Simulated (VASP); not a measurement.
# BaTiO3: O into a neighbouring O vacancy

How hard is this move in BaTiO3: O into a neighbouring O vacancy? Both ends are relaxed first, then a band of images between them. The start is a cell from a database of measured crystal structures.

Calculated with VASP 6.6.1; PBEsol, no spin polarisation; plane waves and PAW (Ba_sv, Ti, O).

This is a report of a sequence of runs, with most program output left out.

## (1) The host crystal

It takes space group Pm-3m (No. 221, cubic). The conventional cell has a = 4.006 Å, b = 4.006 Å, c = 4.006 Å, α = 90.00°, β = 90.00°, γ = 90.00°. Ba has 12 O at 2.83 Å nearest. Ti has 6 O at 2.00 Å nearest. O has 2 Ti at 2.00 Å and 4 Ba at 2.83 Å nearest. Farther neighbours and most contacts between anions are not listed.

Structure file:

```cif
data_structure
_symmetry_space_group_name_H-M 'P 1'
_symmetry_Int_Tables_number 1
_cell_length_a 4.0060
_cell_length_b 4.0060
_cell_length_c 4.0060
_cell_angle_alpha 90.000
_cell_angle_beta 90.000
_cell_angle_gamma 90.000
_cell_volume 64.29
loop_
_atom_site_label
_atom_site_type_symbol
_atom_site_fract_x
_atom_site_fract_y
_atom_site_fract_z
_atom_site_occupancy
Ba1 Ba 0.50000 0.50000 0.50000 1
Ti2 Ti 0.00000 0.00000 0.00000 1
O3 O 0.00000 0.00000 0.50000 1
O4 O 0.00000 0.50000 0.00000 1
O5 O 0.50000 0.00000 0.00000 1
```

## (2) Relax the host

First cell and atoms are relaxed at a raised cutoff, so that later runs start from this functional's own cell.

The input, INCAR:

```
SYSTEM = BaTiO3
PREC = Accurate
ENCUT = 520
EDIFF = 1E-06
NELM = 120
ISMEAR = 0
SIGMA = 0.1
LREAL = .FALSE.
ALGO = Normal
GGA = PS
NBANDS = 22
LASPH = .TRUE.
LORBIT = 11
LWAVE = .FALSE.
LCHARG = .FALSE.
KPAR = 6
IBRION = 2
NSW = 40
ISIF = 3
EDIFFG = -0.02
POTIM = 0.4
```

The input, POSCAR:

```
BaTiO3
1.0
    4.0060000000      0.0000000000      0.0000000000
    0.0000000000      4.0060000000      0.0000000000
    0.0000000000      0.0000000000      4.0060000000
Ba Ti O
1 1 3
Direct
    0.5000000000      0.5000000000      0.5000000000
    0.0000000000      0.0000000000      0.0000000000
    0.0000000000      0.0000000000      0.5000000000
    0.0000000000      0.5000000000      0.0000000000
    0.5000000000      0.0000000000      0.0000000000
```

The input, KPOINTS:

```
Automatic mesh
0
Gamma
5 5 5
0 0 0
```

The projector-augmented-wave data sets are Ba_sv, Ti and O (PBE family, release 64).

On the command line:

```bash
$ mpirun -np 6 vasp_std
```

Elapsed: 7 s, on 6 MPI ranks of Intel Xeon 6975P-C (Granite Rapids), shared host; peak memory 1.1 GiB; 39 s of CPU time.

This run has no spin polarisation, so a moment on Ti, if there is one, isn't seen. The gap is read on the k-mesh alone, so it is an upper bound where the band edges lie off the mesh. Harder data sets than Ba_sv exist (the GW ones), and pressures, volumes and forces can shift noticeably with them. The PAW data sets were made with PBE, which is usual practice but a small mismatch for other functionals. The data set Ti keeps the semicore shell frozen, which is cheaper and a little less accurate. The run keeps the 48 symmetry operations of its start, so it cannot find a distortion of lower symmetry.

Step by step:

| step | energy less that of the first step (eV) | largest force (eV/Å) | pressure (GPa) | volume (Å³) |
| --- | --- | --- | --- | --- |
| 1 | 0.0000 | 0.0000 | -2.04 | 64.29 |
| 2 | -0.0024 | 0.0000 | 1.48 | 63.08 |
| 3 | -0.0046 | 0.0000 | 0.01 | 63.57 |

| conventional cell, symmetrised | before | after | change |
| --- | --- | --- | --- |
| a (Å) | 4.006 | 3.991 | -0.4 % |
| b (Å) | 4.006 | 3.991 | -0.4 % |
| c (Å) | 4.006 | 3.991 | -0.4 % |
| volume (Å³/atom) | 12.86 | 12.71 | -1.1 % |

Final coordinates:

```xyz
5
Lattice="3.9911 0.0000 0.0000 0.0000 3.9911 0.0000 0.0000 0.0000 3.9911" Properties=species:S:1:pos:R:3 pbc="T T T"
Ba    1.9955    1.9955    1.9955
Ti    0.0000    0.0000    0.0000
O     0.0000    0.0000    1.9955
O     0.0000    1.9955    0.0000
O     1.9955    0.0000    0.0000
```

A gap read on the k-mesh alone can miss the band edges.

Numbers from this step:

```
electronic cycles                               : 31
electrons                                       : 32
free energy (TOTEN)                             : -41.62 eV
Fermi energy                                    : 2.679 eV
labelled metallic, from the levels on this mesh : no
gap on the k-mesh                               : 1.688 eV
least direct gap on the k-mesh                  : 1.688 eV
```

The run ended after 3 ionic steps, 0.005 eV below its first step, once forces and stress met EDIFFG = -0.02.

## (3) Relax the start

System of this step: Ba8Ti8O23. The cell holds 39 atoms: 8 Ba, 8 Ti and 23 O. Its edges and angles: a = 7.982 Å, b = 7.982 Å, c = 7.982 Å, α = 90.0°, β = 90.0°, γ = 90.0°. It derives from BaTiO3. Nearest the centre at fractional (0.000, 0.125, 0.125): O24 at 1.43 Å, Ti9 at 1.44 Å, O32 at 2.45 Å, Ba5 at 2.45 Å, O36 at 2.46 Å, Ba1 at 2.46 Å, Ti11 at 3.14 Å, O17 at 3.14 Å. The cell carries charge +2.

A path needs two true minima; the start is relaxed with symmetry off.

This cell carries charge +2, set by NELECT and balanced by a uniform background.

The input, INCAR:

```
SYSTEM = Ba8Ti8O23
PREC = Normal
ENCUT = 400
EDIFF = 1E-05
NELM = 120
ISMEAR = 0
SIGMA = 0.05
LREAL = Auto
ALGO = Fast
GGA = PS
NELECT = 248
NBANDS = 156
LASPH = .TRUE.
LORBIT = 11
LWAVE = .FALSE.
LCHARG = .FALSE.
KPAR = 6
IBRION = 2
NSW = 60
ISIF = 2
EDIFFG = -0.05
POTIM = 0.4
MAXMIX = 40
ISYM = 0
```

The input, POSCAR:

```
Ba8Ti8O23
1.0
    7.9821065776      0.0000000000      0.0000000000
    0.0000000000      7.9821065776      0.0000000000
    0.0000000000      0.0000000000      7.9821065776
Ba Ti O
8 8 23
Direct
    0.2508658972      0.2520586499      0.2508279445
    0.2467348037      0.2522684635      0.7511184380
    0.2486546077      0.7514560520      0.2509134741
    0.2507369796      0.7500712149      0.7513698464
    0.7481547375      0.2495918121      0.2487919998
    0.7515004716      0.2500995279      0.7492672191
    0.7480408468      0.7493555780      0.2500204011
    0.7493094482      0.7532424118      0.7525224527
   -0.0067931002     -0.0047331196     -0.0004379097
   -0.0010578421      0.0005353048      0.5005445227
    0.0053064657      0.4972137161     -0.0009461287
    0.0051183772      0.5016203818      0.5016613744
    0.4987121035     -0.0041294241      0.0004196004
    0.5002731462     -0.0030752585      0.4982881044
    0.4998194871      0.4976328263     -0.0002462256
    0.5002392427      0.5000891650      0.4987314335
    0.0014876977      0.0022329117      0.7508039189
   -0.0020501611      0.5018332311      0.2487435898
    0.0022028286      0.4973145249      0.7522912929
    0.4999497289     -0.0031288705      0.2492134922
    0.5001355589      0.0006835071      0.7475390253
    0.4972253614      0.5005000798      0.2488305102
    0.5005900839      0.5019030553      0.7458687914
    0.0006373959      0.2530684806     -0.0007454845
   -0.0020315804      0.2518848253      0.5006350367
    0.0022447284      0.7491350261     -0.0037128501
   -0.0002756434      0.7488829311      0.5019426546
    0.5004851673      0.2459137373     -0.0029946057
    0.5022144255      0.2517032221      0.4983958035
    0.4999973721      0.7511164310      0.0011736359
    0.5021955162      0.7506426515      0.4997623977
    0.2493514292      0.0026452736     -0.0056397500
    0.2496525846      0.0000826852      0.4964286396
    0.2508338992      0.4983681475      0.0021609453
    0.2496853159      0.5016766332      0.5030539397
    0.7509594700     -0.0021942106     -0.0037942832
    0.7543932867     -0.0002788542      0.4982747288
    0.7503614512      0.4995203990      0.0021351313
    0.7500850106      0.5000344510      0.4982095460
```

The input, KPOINTS:

```
Automatic mesh
0
Gamma
2 2 2
0 0 0
```

On the command line:

```bash
$ mpirun -np 6 vasp_std
```

Run time: 16 min. Hardware: 6 MPI ranks; peak memory 3 GiB; 1.6 h of CPU time.

Relaxation path (22 of 47):

| step | energy less that of the first step (eV) | largest force (eV/Å) |
| --- | --- | --- |
| 1 | 0.0000 | 5.0168 |
| 3 | -1.6983 | 0.6064 |
| 5 | -1.8412 | 0.4768 |
| 8 | -1.9217 | 0.6332 |
| 10 | -1.9410 | 0.1693 |
| 12 | -1.9588 | 0.1263 |
| 14 | -1.9677 | 0.1289 |
| 16 | -1.9762 | 0.1227 |
| 19 | -1.9817 | 0.2004 |
| 21 | -1.9869 | 0.1221 |
| 23 | -1.9901 | 0.0893 |
| 25 | -1.9934 | 0.0928 |
| 27 | -1.9949 | 0.1719 |
| 29 | -1.9980 | 0.0851 |
| 32 | -2.0002 | 0.0805 |
| 34 | -2.0017 | 0.1171 |
| 36 | -2.0039 | 0.0784 |
| 38 | -2.0063 | 0.1684 |
| 40 | -2.0086 | 0.1003 |
| 43 | -2.0100 | 0.0795 |
| 45 | -2.0120 | 0.0635 |
| 47 | -2.0137 | 0.0383 |

The atoms that moved most (Å):

| atom | dx | dy | dz | length |
| --- | --- | --- | --- | --- |
| Ti9 | 0.086 | 0.001 | -0.157 | 0.179 |
| O27 | -0.022 | 0.095 | -0.127 | 0.160 |
| Ti10 | 0.044 | -0.038 | 0.148 | 0.158 |
| O26 | -0.037 | 0.094 | 0.121 | 0.158 |
| O32 | -0.076 | 0.006 | 0.132 | 0.153 |
| O36 | 0.028 | 0.043 | 0.112 | 0.123 |
| O33 | -0.084 | 0.022 | -0.080 | 0.118 |
| O25 | -0.007 | -0.046 | -0.108 | 0.117 |

The relaxed structure:

```xyz
39
Lattice="7.9821 0.0000 0.0000 0.0000 7.9821 0.0000 0.0000 0.0000 7.9821" Properties=species:S:1:pos:R:3 pbc="T T T"
Ba    2.0652    2.0303    2.0055
Ba    2.0537    2.0139    5.9952
Ba    2.0518    5.9294    2.0016
Ba    2.0487    5.9318    5.9934
Ba    5.9427    2.0369    2.0049
Ba    5.9660    2.0166    5.9973
Ba    5.9513    5.9171    2.0008
Ba    5.9695    5.9262    5.9964
Ti    0.0314   -0.0372   -0.1602
Ti    0.0354   -0.0333    4.1429
Ti    0.0475    3.9237    0.0783
Ti    0.0508    3.9299    4.0282
Ti    4.0451   -0.0498    0.0769
Ti    4.0566   -0.0514    4.0291
Ti    4.0429    3.9341    0.0231
Ti    4.0448    3.9376    4.0329
O     0.0024   -0.0027    5.9814
O    -0.0184    4.0006    1.9612
O    -0.0208    3.9959    5.9361
O     3.9828    0.0211    1.9631
O     3.9879    0.0242    5.9384
O     3.9754    4.0083    1.9590
O     3.9742    4.0103    5.9586
O    -0.0185    1.9657    0.0844
O    -0.0228    1.9643    3.8885
O    -0.0195    6.0739    0.0918
O    -0.0243    6.0723    3.8798
O     3.9787    2.0235   -0.0335
O     3.9757    2.0266    3.9785
O     3.9791    6.0346   -0.0335
O     3.9762    6.0290    3.9783
O     1.9139    0.0268    0.0869
O     1.9089    0.0227    3.8825
O     1.9518    4.0052   -0.0334
O     1.9535    4.0072    3.9755
O     6.0221    0.0253    0.0821
O     6.0161    0.0211    3.8912
O     5.9625    4.0054   -0.0339
O     5.9566    4.0073    3.9762
```

Numbers from this step:

* electronic cycles: 372
* electrons: 248
* free energy (TOTEN): -331.5793 eV
* Fermi energy: 2.475 eV
* gap on the k-mesh: 1.835 eV
* least direct gap on the k-mesh: 1.835 eV

The run ended after 47 ionic steps, 2.014 eV below its first step, once the forces on the free atoms met EDIFFG = -0.05.

## (4) Relax the end

The end state is relaxed in the same way, so that both ends share their errors.

This cell carries charge +2, set by NELECT and balanced by a uniform background.

INCAR is that of step 3.

The input, POSCAR:

```
Ba8Ti8O23
1.0
    7.9821065776      0.0000000000      0.0000000000
    0.0000000000      7.9821065776      0.0000000000
    0.0000000000      0.0000000000      7.9821065776
Ba Ti O
8 8 23
Direct
    0.2511765518      0.2474095392      0.2516684554
    0.2538183843      0.2461797402      0.7438206056
    0.2515456540      0.7563840235      0.2474920785
    0.2468662514      0.7514757231      0.7478934844
    0.7487321004      0.2491277554      0.2513329867
    0.7489844727      0.2506962644      0.7495576775
    0.7478835885      0.7491986420      0.2476186746
    0.7500163240      0.7471840360      0.7472616392
    0.0036505697     -0.0001332586     -0.0001350571
    0.0012817078     -0.0010545011      0.4994273808
    0.0010652545      0.5007076223     -0.0029047388
    0.0020880267      0.4985206037      0.4973538841
    0.4977437659     -0.0009785521      0.0040773704
    0.4970545723      0.0004010868      0.4946434582
    0.4999960739      0.5022539574     -0.0005929846
    0.4984230856      0.5005800751      0.5017543032
    0.0016628632      0.0049422388      0.7505240909
   -0.0014843453      0.4996843460      0.2498183473
    0.0002724528      0.4999247622      0.7504358898
    0.4958135110      0.0020787218      0.2485599309
    0.4970605286      0.0015979520      0.7533006976
    0.5012353334      0.5004038015      0.2476642249
    0.5071950113      0.5022055797      0.7471453785
   -0.0019534641      0.0002179356      0.2461044591
    0.0004225211      0.2488497484      0.5030725488
    0.0024107788      0.7432065917      0.0001044902
   -0.0040527334      0.7527803137      0.5004212068
    0.5013740870      0.2473312190      0.0045813225
    0.5050615044      0.2473321052      0.5009341271
    0.4983129706      0.7499409431     -0.0031711854
    0.5046783277      0.7475716197      0.4992581311
    0.2512565178     -0.0016225308     -0.0005996222
    0.2485877416     -0.0003343998      0.4970670834
    0.2489025752      0.4994816082     -0.0008361853
    0.2501420426      0.4992656018      0.5018872497
    0.7491901989     -0.0003423898     -0.0016656789
    0.7486807622     -0.0031683185      0.5012998697
    0.7471373020      0.4981311791      0.0009001249
    0.7510086895      0.4989974708      0.4949405190
```

KPOINTS is that of step 3.

On the command line:

```bash
$ mpirun -np 6 vasp_std
```

It took 12 min on 6 MPI ranks; peak memory 2.9 GiB.

The steps of the relaxation (22 of 24):

| step | energy less that of the first step (eV) | largest force (eV/Å) |
| --- | --- | --- |
| 1 | 0.0000 | 4.7440 |
| 2 | -1.5656 | 1.3354 |
| 3 | -1.5696 | 1.2568 |
| 4 | -1.6547 | 1.5247 |
| 5 | -1.6589 | 1.0305 |
| 6 | -1.7360 | 0.2848 |
| 8 | -1.7684 | 0.1749 |
| 9 | -1.7690 | 0.2492 |
| 10 | -1.7777 | 0.2169 |
| 11 | -1.7784 | 0.3331 |
| 12 | -1.7852 | 0.1207 |
| 13 | -1.7878 | 0.2575 |
| 14 | -1.7940 | 0.1230 |
| 15 | -1.7976 | 0.2284 |
| 16 | -1.8026 | 0.1789 |
| 17 | -1.8071 | 0.1118 |
| 19 | -1.8122 | 0.2077 |
| 20 | -1.8145 | 0.1134 |
| 21 | -1.8157 | 0.0984 |
| 22 | -1.8172 | 0.0596 |
| 23 | -1.8180 | 0.0851 |
| 24 | -1.8194 | 0.0492 |

The atoms that moved most (Å):

```csv
atom,dx,dy,dz,length
Ti9,-0.007,-0.157,-0.037,0.162
Ti11,0.000,0.149,-0.009,0.150
Ti13,0.065,0.088,-0.085,0.138
O32,-0.091,0.099,0.023,0.137
O38,0.076,-0.090,-0.005,0.118
O19,0.001,-0.090,0.069,0.113
O34,-0.050,-0.100,0.011,0.112
O17,-0.028,0.063,0.077,0.103
```

The relaxed structure:

```xyz
39
Lattice="7.9821 0.0000 0.0000 0.0000 7.9821 0.0000 0.0000 0.0000 7.9821" Properties=species:S:1:pos:R:3 pbc="T T T"
Ba    2.0515    1.9957    2.0350
Ba    2.0426    1.9927    5.9268
Ba    2.0388    5.9861    2.0202
Ba    2.0359    5.9903    5.9350
Ba    5.9302    2.0000    2.0410
Ba    5.9413    2.0012    5.9181
Ba    5.9484    5.9829    2.0240
Ba    5.9518    5.9856    5.9301
Ti    0.0219   -0.1584   -0.0378
Ti    0.0138   -0.0423    3.9270
Ti    0.0089    4.1461   -0.0320
Ti   -0.0370    3.9094    3.9371
Ti    4.0377    0.0801   -0.0521
Ti    4.0059    0.0143    3.9321
Ti    4.0049    4.0301    0.0253
Ti    3.9467    4.0245    4.0190
O    -0.0151    0.1023    6.0674
O     0.0018    3.9032    1.9498
O     0.0035    3.9007    6.0590
O     3.9833   -0.0367    2.0082
O     3.9845   -0.0366    6.0233
O     3.9979    3.9733    1.9729
O     3.9970    3.9744    5.9694
O    -0.0134    0.0957    1.9680
O     0.0066    2.0245    3.9949
O    -0.0001    5.9843   -0.0058
O     0.0063    6.0317    3.9902
O     3.9852    1.9592   -0.0048
O     3.9964    1.9741    3.9870
O     3.9891    5.9303   -0.0035
O     3.9976    5.9688    3.9867
O     1.9143    0.0863    0.0179
O     1.9835   -0.0022    4.0028
O     1.9367    3.8869    0.0044
O     2.0095    4.0109    3.9832
O     6.0233    0.0823    0.0182
O     5.9814   -0.0025    4.0020
O     6.0396    3.8861    0.0018
O     6.0230    4.0102    3.9843
```

This step gave:

```
electronic cycles              : 242
free energy (TOTEN)            : -331.5264 eV
Fermi energy                   : 2.550 eV
gap on the k-mesh              : 1.677 eV
least direct gap on the k-mesh : 1.677 eV
```

The run ended after 24 ionic steps, 1.819 eV below its first step, once the forces on the free atoms met EDIFFG = -0.05.

(Continued in part 2 of 2.)

[Lines on the potential files, build, host, timing and source positions are cut from VASP's logs without a mark.]

[Logs are printed without paths, hosts, clocks, repeated set-up lines and the standing remarks that a program may print on its own settings, such as how far it seeks lower states.]

[Hosts, paths, dates, database ids (printed as entryN), source tags and the programs' standing remarks are cut or masked in the printed files.]

[Runs that stopped without an error message from VASP are left out.]
